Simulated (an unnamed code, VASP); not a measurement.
# Cross-check of Pt between VASP and the unnamed code, part 2 of 2

One calculation is typed for both programs; each brings its own data sets. How far apart do they land? The cell is taken from a series of runs on this material, whose earlier steps may have relaxed, scaled, displaced or heated it; both programs get it as it stands.

VASP 6.6.1 and the unnamed code.

So far: Starting point; VASP: elastic constants, BLYP.

## Step 3: unnamed code: elastic constants, BLYP

Level of this step: the unnamed code beside VASP: Kohn-Sham DFT, plane waves, BLYP (unnamed code).

The unnamed code runs on its default PAW (the set named soft_2) files.

The same cell, functional (in two slightly different forms), mesh and smearing now go to the unnamed code, which takes its cutoff from its data sets.

The input, input.yaml:

```yaml
crystal:
  lattice:
    - [0.0, 2.0256801696, 2.0256801696]
    - [2.0256801696, 0.0, 2.0256801696]
    - [2.0256801696, 2.0256801696, 0.0]
  atoms:
    - { symbol: Pt, position: [0.0, 0.0, 0.0] }
kpoints:
  mp_grid: { grid: [36, 36, 36] }
hamiltonian:
  xc: blyp
scf:
  occupations: { method: methfessel_paxton, width: 0.25 }
output:
  forces: true
  stress: true
  eigenvalues: true
elastic:
  mode: relaxed_ion
  stencil: two_point
  amplitude: 0.01
```

The run is started by

```sh
dft run input.yaml --threads 4 --pin off --max-ram 16384MiB --backend cpu --events-out ev --progress --plain --runs-dir out
```

Numbers of over 12 decimals in the logs are rounded to 6 here.

Log:

```text
Engine: dft, aarch64-unknown-linux-gnu
Pseudopotentials: kind: paw
Pseudopotential: Pt, paw, valence charge 18, recommended cutoff 420 eV (normal), Pt.paw
Functional definition: BLYP
  parameter beta = 0.0042
  parameter a = 0.04918
  parameter b = 0.132
  parameter c = 0.2533
  parameter d = 0.349
  exchange = b88_x(beta = beta)
  correlation = lyp_c(a = a, b = b, c = c, d = d)
Crystal: 1 atoms, lattice volume = 16.624 Å³
Basis set: ecut = 420 eV, 331 PW (Γ), exchange–correlation on 40×40×40 points (8 copies of the dense FFT grid, shifted against one another)
Bands: 13, of which v1, the nominal top of the filled ones, is band 9 counted from 1 (8 counted from 0)
Symmetry: 48 space group operations
Space group: Fm-3m (ITA 225), of the structure as read, at distance tolerance 2.6e-5 Å
k-points: 1240 of 46656
Non-local potential: Pt, projectors of the file, l = 0: 3, l = 1: 2, l = 2: 2, l = 3: 1
PAW form: soft (Blöchl's): semilocal exchange-correlation on the pseudo side does not see the compensation charge
PAW frozen core: Pt, regenerated for the run's functional, and the local potential with it (the file was generated under x = pbe(κ = 0.804, μ = 0.219515), c = pbe(β = 0.066725))
PAW one-centre angular grid: Pt, 590 points (default); XC on 64 Gauss nodes
Initial density: superposition of atomic densities (neutral atoms: chi_scale 0, normalization atom), corrected by the library's trained network
Initial wavefunctions: pseudopotential atomic-orbital guess
Functional: x = b88, c = lyp
SCF iter   1: F=—  HF=-12549.059315 eV  |F-HF|=—  |Δ(HF+E_count)|=         —  Δρ=1.06e-2  dr2=1.89e-2  ethr=1.77e-3  ⟨swp⟩=4.5  Hψ=77840  notcnv=0
preconditioner: auto → none  [metal: Δε(μ)=0.004 eV  Ē_g=13.294 eV  σ=0.250 eV  W_gap=0.01  n_scr=8 (ndim 8)  ℏωp=28.8 eV  f_vac=0.000  D(μ)=2.22/eV (n_scr^D=26)  sad-step TF]
SCF iter   2: F=—  HF=-12549.056417 eV  |F-HF|=—  |Δ(HF+E_count)|=   2.90e-3  S|Δr|=    0.00e0  Δρ=5.35e-3  dr2=4.12e-3  ethr=1.05e-4  ⟨swp⟩=1.0  Hψ=26040  notcnv=0
SCF iter   3: F=—  HF=-12549.055994 eV  |F-HF|=—  |Δ(HF+E_count)|=   4.22e-4  S|Δr|=    0.00e0  Δρ=9.08e-4  dr2=7.53e-5  ethr=2.29e-5  ⟨swp⟩=2.4  Hψ=21456  notcnv=0
SCF iter   4: F=—  HF=-12549.056035 eV  |F-HF|=—  |Δ(HF+E_count)|=   4.06e-5  S|Δr|=    0.00e0  Δρ=8.64e-5  dr2=1.07e-6  ethr=4.18e-7  ⟨swp⟩=2.1  Hψ=21854  notcnv=0
SCF iter   5: F=—  HF=-12549.056035 eV  |F-HF|=—  |Δ(HF+E_count)|=   6.00e-7  S|Δr|=    0.00e0  Δρ=4.76e-6  dr2=1.08e-9  ethr=5.97e-9  ⟨swp⟩=2.3  Hψ=24321  notcnv=0
SCF iter   6: F=—  HF=-12549.056035 eV  |F-HF|=—  |Δ(HF+E_count)|=   3.88e-9  S|Δr|=    0.00e0  Δρ=1.12e-6  dr2=1.87e-10  ethr=5.97e-12  ⟨swp⟩=2.1  Hψ=26835  notcnv=0
SCF iter   7: F=—  HF=-12549.056035 eV  |F-HF|=—  |Δ(HF+E_count)|=  5.09e-11  S|Δr|=    0.00e0  Δρ=1.38e-7  dr2=1.90e-12  ethr=1.04e-12  ⟨swp⟩=2.2  Hψ=23765  notcnv=0
SCF iter   8: F=-12549.056035 eV  HF=-12549.056035 eV  |F-HF|=0.00e0  |Δ(HF+E_count)|=  3.64e-12  S|Δr|=    0.00e0  Δρ=1.28e-8  dr2=7.09e-15  ethr=1.00e-12  ⟨swp⟩=4.0  Hψ=54053  notcnv=0
SCF 1 converged in 8 iterations: F = -12549.056035 eV  dr2 = 7.09e-15
  greatest PAW one-centre occupation: 1.000 electrons in one spin orbital (limit 2), on the Pt atom at site 0 (counted from 0), in its partial waves of l = 0
Crystal: 1 atoms, lattice volume = 16.458 Å³
Symmetry: 16 space group operations
k-points: 3349 of 46656
Initial density: handed on by an earlier stage of this run
Initial wavefunctions: those handed on with the density
iter 1 solved again at ethr=1.12e-6 eV; its pass at ethr=3.10e-3 eV (dr2=2.01e-4 eV) is discarded
SCF iter   1: F=—  HF=-12549.054804 eV  |F-HF|=—  |Δ(HF+E_count)|=         —  Δρ=1.98e-3  dr2=1.66e-4  ethr=1.12e-6  ⟨swp⟩=2.0  Hψ=301174  notcnv=0
preconditioner: auto → none  [metal: Δε(μ)=0.000 eV  Ē_g=13.364 eV  σ=0.250 eV  W_gap=0.00  n_scr=8 (ndim 8)  ℏωp=28.9 eV  f_vac=0.000  D(μ)=2.18/eV (n_scr^D=26)]
[...]
SCF 2 converged in 7 iterations: F = -12549.054773 eV  dr2 = 4.60e-14
Crystal: 1 atoms, lattice volume = 16.791 Å³
[...]
preconditioner: auto → none  [metal: Δε(μ)=0.001 eV  Ē_g=13.162 eV  σ=0.250 eV  W_gap=0.00  n_scr=8 (ndim 8)  ℏωp=28.7 eV  f_vac=0.000  D(μ)=2.25/eV (n_scr^D=26)]
[...]
SCF 3 converged in 6 iterations: F = -12549.054818 eV  dr2 = 1.55e-14
Symmetry: 8 space group operations
k-points: 6346 of 46656
[...]
preconditioner: auto → none  [metal: Δε(μ)=0.000 eV  Ē_g=13.262 eV  σ=0.250 eV  W_gap=0.00  n_scr=8 (ndim 8)  ℏωp=28.8 eV  f_vac=0.000  D(μ)=2.21/eV (n_scr^D=26)]
[...]
SCF iter   7: F=—  HF=-12549.055838 eV  |F-HF|=—  |Δ(HF+E_count)|=  1.64e-11  S|Δr|=    0.00e0  Δρ=1.22e-7  dr2=3.07e-13  ethr=2.81e-13 (applied; sched 1.00e-12)  ⟨swp⟩=2.0  Hψ=113975  notcnv=0
SCF iter   8: F=-12549.055838 eV  HF=-12549.055838 eV  |F-HF|=1.82e-12  |Δ(HF+E_count)|=  5.46e-12  S|Δr|=    0.00e0  Δρ=1.91e-8  dr2=9.76e-15  ethr=1.00e-12  ⟨swp⟩=4.0  Hψ=271022  notcnv=0
SCF 4 converged in 8 iterations: F = -12549.055838 eV  dr2 = 9.76e-15
iter 1 solved again at ethr=7.97e-10 eV; its pass at ethr=3.10e-3 eV (dr2=1.43e-7 eV) is discarded
SCF iter   1: F=—  HF=-12549.055835 eV  |F-HF|=—  |Δ(HF+E_count)|=         —  Δρ=6.09e-5  dr2=1.45e-7  ethr=7.97e-10  ⟨swp⟩=2.0  Hψ=530689  notcnv=0
preconditioner: auto → none  [metal: Δε(μ)=0.000 eV  Ē_g=13.263 eV  σ=0.250 eV  W_gap=0.00  n_scr=8 (ndim 8)  ℏωp=28.8 eV  f_vac=0.000  D(μ)=2.21/eV (n_scr^D=26)]
SCF iter   2: F=—  HF=-12549.055837 eV  |F-HF|=—  |Δ(HF+E_count)|=   2.07e-6  S|Δr|=    0.00e0  Δρ=2.73e-5  dr2=1.42e-8  ethr=7.97e-10  ⟨swp⟩=2.2  Hψ=119325  notcnv=0
SCF iter   3: F=—  HF=-12549.055838 eV  |F-HF|=—  |Δ(HF+E_count)|=   3.94e-7  S|Δr|=    0.00e0  Δρ=1.43e-5  dr2=2.44e-9  ethr=7.88e-11  ⟨swp⟩=2.7  Hψ=129548  notcnv=0
SCF iter   4: F=—  HF=-12549.055838 eV  |F-HF|=—  |Δ(HF+E_count)|=   1.34e-7  S|Δr|=    0.00e0  Δρ=6.11e-6  dr2=4.94e-10  ethr=1.36e-11  ⟨swp⟩=1.0  Hψ=82666  notcnv=0
SCF iter   5: F=—  HF=-12549.055838 eV  |F-HF|=—  |Δ(HF+E_count)|=   2.70e-8  S|Δr|=    0.00e0  Δρ=1.34e-6  dr2=2.28e-11  ethr=2.75e-12  ⟨swp⟩=2.0  Hψ=134737  notcnv=0
SCF iter   6: F=—  HF=-12549.055838 eV  |F-HF|=—  |Δ(HF+E_count)|=   1.32e-9  S|Δr|=    0.00e0  Δρ=1.37e-7  dr2=2.50e-13  ethr=1.27e-13 (applied; sched 1.00e-12)  ⟨swp⟩=2.4  Hψ=138664  notcnv=0
SCF iter   7: F=-12549.055838 eV  HF=-12549.055838 eV  |F-HF|=1.82e-12  |Δ(HF+E_count)|=  1.64e-11  S|Δr|=    0.00e0  Δρ=7.85e-9  dr2=1.15e-15  ethr=1.00e-12  ⟨swp⟩=4.0  Hψ=257227  notcnv=0
SCF 5 converged in 7 iterations: F = -12549.055838 eV  dr2 = 1.15e-15
SCF converged after 8 iterations
Stability not checked: this state was not tested for a lower state beside it, because cold or Methfessel-Paxton smearing, or corrected tetrahedra, fill the levels in a way that the test cannot read (fill_not_monotonic; see scf.lower_state_search)
Free energy (F): -12549.056035 eV
Harris-Foulkes:  -12549.056035 eV  (|F-HF|=0.00e0)
Internal energy: -12549.047993 eV  (E = F + TS)
E sigma→0 (E₀):  -12549.054025 eV
Entropy (-TS):   -0.008042 eV (-8.042 meV/atom)
Fermi energy:    20.999642 eV
--- Per-component energies (eV) ---
  E_band       = -162.649922
  E_kinetic    = 636.699043
  E_local      = -1592.000192  (includes V_loc(G=0)·N_el)
  E_nonlocal   = 198.543934
  E_hartree    = 588.714973
  E_xc         = -257.433795
  E_vxc        = -296.683283  (∫ρ·V_xc dr)
  E_paw        = -9483.782794  (= ΣΔE_a)
  E_vpaw       = -286.639569  (= ΣTr[D̂ρ^β])
  E_aug_tail   = 0.000199  (compensation charges beyond the density's cutoff)
  E_ewald      = -2639.928822
  E_core_change = 0.139463  (= ΣΔE_core)
  E_smearing   = -0.008042  (= −TS)
  E_closure    = 0.000000  (closes the sum)
  Σ components = -12549.056035   (vs F -12549.056035, Δ=0.00e0)
--- Forces (eV/Å), atoms counted from 1 ---
  atom   1  Pt    -0.00000000    -0.00000000     0.00000000
  max |Σ_I F_I| component: 1.23e-31 eV/Å
--- Stress (GPa, compression-positive) ---
       -0.004671      -0.000000       0.000000
        0.000000      -0.004671      -0.000000
        0.000000       0.000000      -0.004671
  P = ⅓ Tr σ = -0.0047 GPa (-0.047 kbar)
--- Band table (eV; the first three rows and the last of 1240) ---
  k-point 0: bands = [... 5 lower, 17.7686, 17.7686, 17.7686, 19.5901, 19.5901, 36.1851, 40.4185, 40.4185]
  k-point 1: bands = [... 5 lower, 17.7573, 17.7797, 17.7797, 19.5843, 19.5843, 36.2261, 40.2487, 40.4583]
  k-point 2: bands = [... 5 lower, 17.7244, 17.8120, 17.8120, 19.5680, 19.5680, 36.3457, 39.7964, 40.5766]
  k-point 1239: bands = [... 5 lower, 17.1746, 17.1746, 19.3240, 21.4091, 27.4027, 28.9675, 28.9675, 32.5157]
--- Elastic constants: 2 strain directions × 2 members + reference (group order 48) ---
  dense FFT box of the reference and of every strained cell: 20×20×20
  strains applied: 11, 23; error gains: componentwise 1.00 (the most a stress slope's error grows in a printed constant), spectral 1.73 (1 for all six strains in a standard setting)
  C = ∂σ_k/∂η_j (tension-positive GPa; Voigt order 11 22 33 23 13 12):
       238.947    179.203    179.203     -0.000      0.000     -0.000
       179.203    238.947    179.203     -0.000     -0.000      0.000
       179.203    179.203    238.947      0.000     -0.000     -0.000
         0.000     -0.000     -0.000     38.106     -0.000     -0.000
         0.000     -0.000     -0.000      0.000     38.106      0.000
        -0.000      0.000      0.000     -0.000      0.000     38.106
  reference stress σ⁰ (GPa):      0.005      0.005      0.005     -0.000     -0.000     -0.000
  C* (energy form; C + prestress term) asymmetry max|C*_kj − C*_jk| = 1.112e-15 GPa — a small one proves nothing (zero by symmetry where the batch's group is 432, −43m or m−3m); a large one is finite-difference/SCF noise where every solve meets its electron count
  moduli (Voigt/Reuss/Hill, GPa): K = 199.12/199.12/199.12   G = 34.81/34.32/34.57   E = 98.03   ν = 0.418
  mechanically stable: yes (min eigenvalue of sym C = 38.11 GPa)
  strain η (Voigt 11):  stress-route row diagonal C_11 = 238.95 GPa, energy-path curvature d²(F+E_count+ΔE)/dδ²/Ω₀ = 238.95 GPa
         δ    σ_11 (GPa)             F (eV)   n_scf  n_hpsi   n_pw
    -1.000e-2      -2.4646      -12549.0547727       7  833681    332   relax 0 steps, max|allowed force component| 0.00e0 eV/Å
     1.000e-2       2.3143      -12549.0548183       6  762506    342   relax 0 steps, max|allowed force component| 0.00e0 eV/Å
  strain η (Voigt 23):  stress-route row diagonal C_44 = 38.11 GPa, energy-path curvature d²(F+E_count+ΔE)/dδ²/Ω₀ = 38.03 GPa
         δ    σ_23 (GPa)             F (eV)   n_scf  n_hpsi   n_pw
    -1.000e-2      -0.3811      -12549.0558378       8  1575417    335   relax 0 steps, max|allowed force component| 0.00e0 eV/Å
     1.000e-2       0.3811      -12549.0558378       7  1469090    335   relax 0 steps, max|allowed force component| 0.00e0 eV/Å
```

Run time: 54 s. Hardware: 4 threads of Arm Neoverse V2, shared host; peak memory 1.6 GiB.

The column dr2 measures how far the density is from self-consistency, as an energy; F and HF (Harris–Foulkes) agree once it is small.

## Step 4: Comparison

Known differences besides the potentials themselves: the data sets hold 18 valence electrons in the unnamed code (on its default PAW (the set named soft_2) files) and 10 in VASP; the cutoff is 420 eV in the unnamed code and 500 eV in VASP; the unnamed code makes its cores anew for this functional, VASP keeps those of its PBE data sets; VASP's log shows a relativistic correction to its local exchange, the unnamed code's none; VASP takes each elastic constant from one size of strain, the unnamed code from those that its log lists. Total energies have different zeros and are not compared.

Both answers:

| quantity | unnamed code | VASP | difference |
| --- | --- | --- | --- |
| C11 (GPa) | 238.9 | 243.3 | -1.77 % |
| C22 (GPa) | 238.9 | 243.3 | -1.77 % |
| C33 (GPa) | 238.9 | 243.3 | -1.77 % |
| C12 (GPa) | 179.2 | 182.3 | -1.69 % |
| C13 (GPa) | 179.2 | 182.3 | -1.69 % |
| C23 (GPa) | 179.2 | 182.3 | -1.69 % |
| C44 (GPa) | 38.1 | 41.9 | -9.01 % |
| C55 (GPa) | 38.1 | 41.9 | -9.01 % |
| C66 (GPa) | 38.1 | 41.9 | -9.01 % |

## Step 5: Summary of results

```yaml
difference_in_c44_elastic_constants_blyp: -9.0 %
```

The difference in C44 is -9.0 % (elastic constants, BLYP), beyond the 5 % picked in this series as the mark of a large difference. The data sets hold unlike numbers of valence electrons (18 in the unnamed code and 10 in VASP), so part of the differences may come from the potentials. How closely two codes agree says nothing of how well the functional describes the real material.

[Lines on the potential files, build, host, timing and source positions are cut from VASP's logs without a mark.]

[Logs are printed without paths, hosts, clocks, repeated set-up lines and the standing remarks that a program may print on its own settings, such as how far it seeks lower states.]

[Hosts, paths, dates, database ids (printed as entryN), source tags and the programs' standing remarks are cut or masked in the printed files.]

[VASP runs that did not converge can be left out without a line of their own.]
